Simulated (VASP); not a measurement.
# Interstitial C in a supercell of ZrN, part 2 of 6

Wanted: what interstitial C costs in ZrN and how the lattice relaxes round it. The start is a cell from a database of measured crystal structures.

VASP 6.6.1, plane waves and PAW; the level of theory is named at each step.

Still holding for the runs below: The k-mesh is coarse for a metal.

So far. Step 2 (The host at zero pressure): The run ended after 3 ionic steps, 0.000 eV below its first step, once forces and stress met EDIFFG = -0.02.

The database entry behind the starting cell differs from later determinations by our own check (an axis about 0.5 % long against later determinations), so it need not match the best structure at ambient conditions.

**3. The supercell without the defect**

Level of this step: PBE; plane waves and PAW (Zr_sv, N) (VASP).

System of this step: ZrN. The structure is cubic, space group Fm-3m (No. 225). The conventional cell has a = 4.597 Å, b = 4.597 Å, c = 4.597 Å, α = 90.00°, β = 90.00°, γ = 90.00°. Nearest to Zr lie 6 N at 2.30 Å. N has 6 Zr at 2.30 Å nearest. Farther neighbours and most contacts between anions are not listed.

The same cell, mesh and cutoff without the defect give the energy to subtract and, in a gapped host, the band edges to count from, so that most errors cancel.

File INCAR:

```
SYSTEM = ZrN
PREC = Normal
ENCUT = 400
EDIFF = 1E-05
NELM = 120
ISMEAR = 1
SIGMA = 0.2
LREAL = Auto
ALGO = Fast
GGA = PE
NBANDS = 126
LORBIT = 11
LWAVE = .FALSE.
LCHARG = .FALSE.
KPAR = 4
```

File POSCAR:

```
ZrN
1.0
    0.0000000000      4.5973872542      4.5973872542
    4.5973872542      0.0000000000      4.5973872542
    6.8960808813      6.8960808813      0.0000000000
Zr N
12 12
Direct
    0.2500000000      0.2500000000      0.1666666667
    0.2500000000      0.2500000000      0.5000000000
    0.2500000000      0.2500000000      0.8333333333
    0.2500000000      0.7500000000      0.1666666667
    0.2500000000      0.7500000000      0.5000000000
    0.2500000000      0.7500000000      0.8333333333
    0.7500000000      0.2500000000      0.1666666667
    0.7500000000      0.2500000000      0.5000000000
    0.7500000000      0.2500000000      0.8333333333
    0.7500000000      0.7500000000      0.1666666667
    0.7500000000      0.7500000000      0.5000000000
    0.7500000000      0.7500000000      0.8333333333
    0.0000000000      0.0000000000      0.0000000000
    0.0000000000      0.0000000000      0.3333333333
    0.0000000000      0.0000000000      0.6666666667
    0.0000000000      0.5000000000      0.0000000000
    0.0000000000      0.5000000000      0.3333333333
    0.0000000000      0.5000000000      0.6666666667
    0.5000000000      0.0000000000      0.0000000000
    0.5000000000      0.0000000000      0.3333333333
    0.5000000000      0.0000000000      0.6666666667
    0.5000000000      0.5000000000      0.0000000000
    0.5000000000      0.5000000000      0.3333333333
    0.5000000000      0.5000000000      0.6666666667
```

File KPOINTS:

```
Automatic mesh
0
Gamma
4 4 3
0 0 0
```

PAW data sets: Zr_sv and N (PBE family, release 64).

Started as:

```
> mpirun -np 4 vasp_std
```

The log of the run:

```text
[banner, memory and clock lines left out]
running    4 mpi-ranks, on    1 nodes
 distrk:  each k-point on    1 cores,    4 groups
 distr:  one band on    1 cores,    1 groups

 POSCAR found type information on POSCAR ZrN
 POSCAR found :  2 types and      24 ions
 LDA part: xc-table for (Slater+PW92), standard interpolation
|                                                                             |
|           W    W    AA    RRRRR   N    N  II  N    N   GGGG   !!!           |
|           W    W   A  A   R    R  NN   N  II  NN   N  G    G  !!!           |
|           W    W  A    A  R    R  N N  N  II  N N  N  G       !!!           |
|           W WW W  AAAAAA  RRRRR   N  N N  II  N  N N  G  GGG   !            |
|           WW  WW  A    A  R   R   N   NN  II  N   NN  G    G                |
|           W    W  A    A  R    R  N    N  II  N    N   GGGG   !!!           |
|                                                                             |
|     Your reciprocal lattice and k-lattice belong to different lattice       |
|     classes:                                                                |
|                                                                             |
|        The reciprocal lattice is body-centered orthorhombic,                |
|        whereas your k-lattice is base-centered monoclinic.                  |
|                                                                             |
|     Results are often still useful ...                                      |
|                                                                             |

 POSCAR, INCAR and KPOINTS ok, starting setup
 FFT: planning ... GRIDC
 FFT: planning ... GRID_SOFT
 FFT: planning ... GRID
 WAVECAR not read
 entering main loop
       N       E                     dE             d eps       ncg     rms          rms(c)
DAV:   1     0.182050456336E+04    0.18205E+04   -0.95099E+04  4284   0.137E+03
DAV:   2    -0.939181291921E+02   -0.19144E+04   -0.18447E+04  4938   0.442E+02
DAV:   3    -0.272484402558E+03   -0.17857E+03   -0.17677E+03  6160   0.115E+02
DAV:   4    -0.285167383951E+03   -0.12683E+02   -0.12658E+02  6472   0.260E+01
DAV:   5    -0.285816056876E+03   -0.64867E+00   -0.64842E+00  6048   0.506E+00    0.739E+01
RMM:   6    -0.242636112118E+03    0.43180E+02   -0.20318E+02  4945   0.280E+01    0.340E+01
RMM:   7    -0.244108999863E+03   -0.14729E+01   -0.28414E+01  6041   0.112E+01    0.157E+01
RMM:   8    -0.244213809873E+03   -0.10481E+00   -0.46900E+00  6342   0.443E+00    0.172E+00
RMM:   9    -0.244408264971E+03   -0.19446E+00   -0.28465E+00  7250   0.250E+00    0.190E+00
RMM:  10    -0.244403791726E+03    0.44732E-02   -0.71240E-01  6344   0.172E+00    0.745E-01
RMM:  11    -0.244441023762E+03   -0.37232E-01   -0.36281E-01  7174   0.106E+00    0.510E-01
RMM:  12    -0.244443562329E+03   -0.25386E-02   -0.13083E-01  7423   0.613E-01    0.221E-01
RMM:  13    -0.244450875401E+03   -0.73131E-02   -0.73898E-02  7976   0.352E-01    0.516E-01
RMM:  14    -0.244453036757E+03   -0.21614E-02   -0.21994E-02  8197   0.229E-01    0.445E-01
RMM:  15    -0.244453678960E+03   -0.64220E-03   -0.96425E-03  8165   0.142E-01    0.384E-01
RMM:  16    -0.244453535576E+03    0.14338E-03   -0.31703E-03  7951   0.111E-01    0.274E-01
WARNING in EDDRMM: call to ZHEGV failed, returncode =   6  3     31
RMM:  17    -0.244453628850E+03   -0.93275E-04   -0.18924E-03  7644   0.643E-02    0.234E-01
WARNING in EDDRMM: call to ZHEGV failed, returncode =   8  4     71
RMM:  18    -0.244453587091E+03    0.41760E-04   -0.62891E-04  7489   0.614E-02    0.125E-01
RMM:  19    -0.244453590530E+03   -0.34396E-05   -0.42918E-04  7450   0.540E-02    0.215E-02
RMM:  20    -0.244453612143E+03   -0.21612E-04   -0.19983E-04  5891   0.238E-02    0.639E-03
WARNING in EDDRMM: call to ZHEGV failed, returncode =   6  3     26
WARNING in EDDRMM: call to ZHEGV failed, returncode =   6  3     33
WARNING in EDDRMM: call to ZHEGV failed, returncode =   6  3     68
RMM:  21    -0.244453620562E+03   -0.84195E-05   -0.92790E-05  4735   0.161E-02
   1 F= -.24445362E+03 E0= -.24444560E+03  d E =-.240471E-01
```

It took 4.6 min on 4 MPI ranks of Intel Xeon Platinum 8488C (Sapphire Rapids), shared host; peak memory 1.6 GiB; 18 min of CPU time.

OUTCAR, selected parts (step 3):

```text
  LATTYP: Found a face centered orthorhombic cell.
 ALAT       =     6.5016874064
 B/A-ratio  =     1.7320508076
 C/A-ratio  =     2.4494897428

 Subroutine GETGRP returns: Found  4 space group operations
 (whereof  4 operations were pure point group operations)

The static configuration has the point symmetry C_2h.

 Found     17 irreducible k-points:

   k-points           NKPTS =     17   k-points in BZ     NKDIM =     17   number of bands    NBANDS=    126

   dimension x,y,z NGX =    32 NGY =   32 NGZ =   48
   dimension x,y,z NGXF=    64 NGYF=   64 NGZF=   96

   ENCUT  =  400.0 eV  29.40 Ry    5.42 a.u.  10.60 10.60 15.90*2*pi/ulx,y,z

   NELECT =     204.0000    total number of electrons

 E-fermi :  11.8877

 k-point     1 :       0.0000    0.0000    0.0000
  band No.  band energies     occupation
    ...
    100      10.1874      2.00000
    101      10.1874      2.00000
    102      11.4688      2.01165
    103      11.4689      2.01167
    104      11.4767      2.01334
    105      12.6684     -0.00000
    106      12.6684     -0.00000
    107      13.2305     -0.00000
    108      13.2306     -0.00000
    109      13.4271     -0.00000
    ...

 k-point     2 :       0.2500    0.0000    0.0000
  band No.  band energies     occupation
    ...
    101      11.5166      2.02478
    102      11.7685      1.83635
    103      11.8278      1.48223
    104      11.9013      0.88467
    105      11.9061      0.84489
    106      12.8700     -0.00000
    107      13.2975     -0.00000
    108      13.3416     -0.00000
    109      13.3701     -0.00000
    110      13.6926     -0.00000
    ...

  Total       -5.4385124     -5.4385124     -5.6704748     -0.7915828      0.4548680      0.4548680
  in kB      -29.8907073    -29.8907073    -31.1655998     -4.3506328      2.5000082      2.5000083
  external PRESSURE =     -30.3156715 kB  Pullay stress =       0.0000000 kB

  energy-cutoff  :      400.00
  volume of cell :      291.51
      direct lattice vectors                 reciprocal lattice vectors
     0.000000000  4.597387254  4.597387254    -0.108757425  0.108757425  0.108757425
     4.597387254  0.000000000  4.597387254     0.108757425 -0.108757425  0.108757425
     6.896080881  6.896080881  0.000000000     0.072504950  0.072504950 -0.072504950

 POSITION                                       TOTAL-FORCE (eV/Angst)
 -----------------------------------------------------------------------------------
      2.29869      2.29869      2.29869         0.000000      0.000000      0.000000
      4.59739      4.59739      2.29869        -0.000000      0.000000      0.000000
      6.89608      6.89608      2.29869        -0.000000      0.000000     -0.000000
      4.59739      2.29869      4.59739        -0.000000     -0.000000     -0.000000
      6.89608      4.59739      4.59739        -0.000000      0.000000      0.000000
      9.19477      6.89608      4.59739        -0.000000     -0.000000     -0.000000
      2.29869      4.59739      4.59739        -0.000000      0.000000     -0.000000
      4.59739      6.89608      4.59739        -0.000000      0.000000     -0.000000
      6.89608      9.19477      4.59739        -0.000000      0.000000     -0.000000
      4.59739      4.59739      6.89608         0.000000     -0.000000     -0.000000
      6.89608      6.89608      6.89608         0.000000     -0.000000     -0.000000
      9.19477      9.19477      6.89608        -0.000000     -0.000000      0.000000
      0.00000      0.00000      0.00000         0.000000      0.000000      0.000000
      2.29869      2.29869      0.00000        -0.000000     -0.000000      0.000000
      4.59739      4.59739      0.00000         0.000000      0.000000      0.000000
      2.29869      0.00000      2.29869         0.000000     -0.000000      0.000000
      4.59739      2.29869      2.29869        -0.000000     -0.000000      0.000000
      6.89608      4.59739      2.29869         0.000000      0.000000      0.000000
      0.00000      2.29869      2.29869        -0.000000      0.000000      0.000000
      2.29869      4.59739      2.29869        -0.000000     -0.000000      0.000000
      4.59739      6.89608      2.29869         0.000000      0.000000      0.000000
      2.29869      2.29869      4.59739        -0.000000     -0.000000      0.000000
      4.59739      4.59739      4.59739        -0.000000      0.000000      0.000000
      6.89608      6.89608      4.59739         0.000000     -0.000000      0.000000
 -----------------------------------------------------------------------------------
    total drift:                                0.000000      0.000000     -0.000000

  FREE ENERGIE OF THE ION-ELECTRON SYSTEM (eV)
  ---------------------------------------------------
  free  energy   TOTEN  =      -244.4536205620 eV

  energy  without entropy=     -244.4295734479  energy(sigma->0) =     -244.44560486

 total charge
# of ion       s       p       d       tot
------------------------------------------
    1        2.159   6.028   1.661   9.848
    2        2.159   6.028   1.661   9.848
    3        2.159   6.028   1.661   9.848
    4        2.159   6.028   1.661   9.848
    5        2.159   6.028   1.661   9.848
    6        2.159   6.028   1.661   9.848
    7        2.159   6.028   1.661   9.848
    8        2.159   6.028   1.661   9.848
    9        2.159   6.028   1.661   9.848
   10        2.159   6.028   1.661   9.848
   11        2.159   6.028   1.661   9.848
   12        2.159   6.028   1.661   9.848
   13        1.255   2.423   0.000   3.678
   14        1.255   2.423   0.000   3.678
   15        1.255   2.423   0.000   3.678
   16        1.255   2.423   0.000   3.678
   17        1.255   2.423   0.000   3.678
   18        1.255   2.423   0.000   3.678
   19        1.255   2.423   0.000   3.678
   20        1.255   2.423   0.000   3.678
   21        1.255   2.423   0.000   3.678
   22        1.255   2.423   0.000   3.678
   23        1.255   2.423   0.000   3.678
   24        1.255   2.423   0.000   3.678
--------------------------------------------------
tot         40.969 101.415  19.931 162.314

[... 7 further parts left out ...]
```

Numbers from this step:

```
electronic cycles       : 21
electrons               : 204
free energy (TOTEN)     : -244.4536 eV
energy at zero smearing : -244.4456 eV
Fermi energy            : 11.89 eV
```

At this cutoff and mesh the cell shows a pressure of -3.0 GPa, where the relaxation had removed it: an error of the smaller basis, which host and defect cells share.

The host is treated as a metal, as its relaxation found a gap under 0.3 eV or none, and only the neutral defect is run.

(Continued in part 3 of 6.)

[Lines on the potential files, build, host, timing and source positions are cut from VASP's logs without a mark.]

[Logs are printed without paths, hosts, clocks, repeated set-up lines and the standing remarks that a program may print on its own settings, such as how far it seeks lower states.]

[Hosts, paths, dates, database ids (printed as entryN), source tags and the programs' standing remarks are cut or masked in the printed files.]

[Runs that stopped without an error message from VASP are left out.]

[In band tables of VASP the shares of atoms and orbitals are scaled to a sum of 1 inside the atoms' spheres.]
